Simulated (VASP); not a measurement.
## GdPd3: energy above the fitted minimum against volume, fitted and tested on a withheld row

The database entry behind the starting cell differs from later determinations by our own check (about 0.3 % short), so it need not match the best structure at ambient conditions.

System: GdPd3, 2 Gd and 6 Pd in the cell, space group Pm-3m. From the study “GdPd3 with r2SCAN + rVV10 + U: from relaxation to properties”.

Method: Birch-Murnaghan fit, r2SCAN with rVV10, DFT+U (Gd f 5 eV); plane waves and PAW (VASP 6.6.1). Of 4 collinear starts at r2SCAN + rVV10 + U, the lowest ends antiferromagnetic, q = (1/2, 1/2, 1/2); experiment finds antiferromagnetic order below 6.5 K (arxiv:1611.01672), whose pattern may be longer, canted or incommensurate, which these cells can't show. Spin-orbit coupling is left out, and with elements this heavy it would split and shift bands near the Fermi level. Only a few collinear orders were tried, on the cell as listed. Modes at Γ alone can't show that the crystal is stable at other wave vectors. No search among competing phases was made, and a listed structure need not be the one stable at ambient conditions. All values are for a static lattice at zero temperature.

Computed values, one withheld:

```
volume (Å³/atom)  energy above the fitted minimum (eV/atom)
          16.246                                    0.03335
          16.592                                    0.01474
          16.938                                          ?
          17.283                                    0.00003
          17.629                                    0.00231
          17.974                                    0.01005
           18.32                                    0.02264
```

**Question.** What energy above the fitted minimum should the row at volume = 16.938 Å³/atom hold? Fit a suitable law to the other rows.

**Law.** Energy against volume follows the Birch–Murnaghan form, which is a polynomial in the Eulerian strain: third order, a cubic in t = (V/17.283)^(−2/3) − 1. In symbols, E = c0 + c1 t + c2 t² + c3 t³, with energy above the fitted minimum in eV/atom.

**Fit.** Least squares on 6 rows gives c0 = 4.1034e-5, c1 = 0.0517559, c2 = 17.2262 and c3 = 7.78893.

```
volume (Å³/atom)          t  computed       fit  computed − fit
          16.246   0.042114   0.03335  0.033354       -0.000004
          16.592   0.027575   0.01474  0.014730        0.000010
          17.283          0   0.00003  0.000041       -0.000011
          17.629  -0.013128   0.00231  0.002313       -0.000003
          17.974  -0.025797   0.01005  0.010036        0.000014
           18.32  -0.038102   0.02264  0.022646       -0.000006
```

The slope vanishes at t = -0.001504, so the minimum lies at V = 17.283 × (1 + t)^(−3/2) = 17.32 Å³/atom. There B = V d²E/dV² = (4/9)(1 + t)² (d²E/dt²) / V = 141 GPa.

**Prediction.** At volume = 16.938 Å³/atom, t = 0.013533, so the law predicts 0.003916 eV/atom. The computed value is 0.00394 eV/atom, 0.000024 above the prediction. The row lies between fitted rows, so this is an interpolation. The miss is 2.7 times the rms residual of the fit, 0.000009.

Measured cost of this study's runs, whether or not they are used above (VASP, r2SCAN+U+rVV10, spin-polarised, GdPd3, cutoff 450 eV), all on 8 MPI ranks of Intel Xeon 6975P-C (Granite Rapids), shared host:

| run | atoms | k-mesh | runs | wall time |
| --- | --- | --- | --- | --- |
| SCF | 4 | 6×6×6 | 1 | 52 s |
| SCF | 8 | 6×6×3 | 1 | 2.7 min |
| SCF | 8 | 6×6×6 | 2 | 4.2 to 5.2 min each |
| cell relaxation | 8 | 7×7×7 | 2 | 5.6 to 14 min each |
| SCF | 8 | 7×7×7 | 8 | 2.9 to 8.9 min each |
| SCF and bands | 8 | 7×7×7 | 1 | 17 min |
| SCF and DOS | 8 | 10×10×10 | 1 | 11 min |
| finite displacements | 8 | 7×7×7 | 1 | 44 min |

[Lines on the potential files, build, host, timing and source positions are cut from VASP's logs without a mark.]

[Logs are printed without paths, hosts, clocks, repeated set-up lines and the standing remarks that a program may print on its own settings, such as how far it seeks lower states.]

[Hosts, paths, dates, database ids (printed as entryN), source tags and the programs' standing remarks are cut or masked in the printed files.]

[A measured line is paired with the nearest computed mode of its activity, which favours agreement.]

[In band tables of VASP the shares of atoms and orbitals are scaled to a sum of 1 inside the atoms' spheres.]
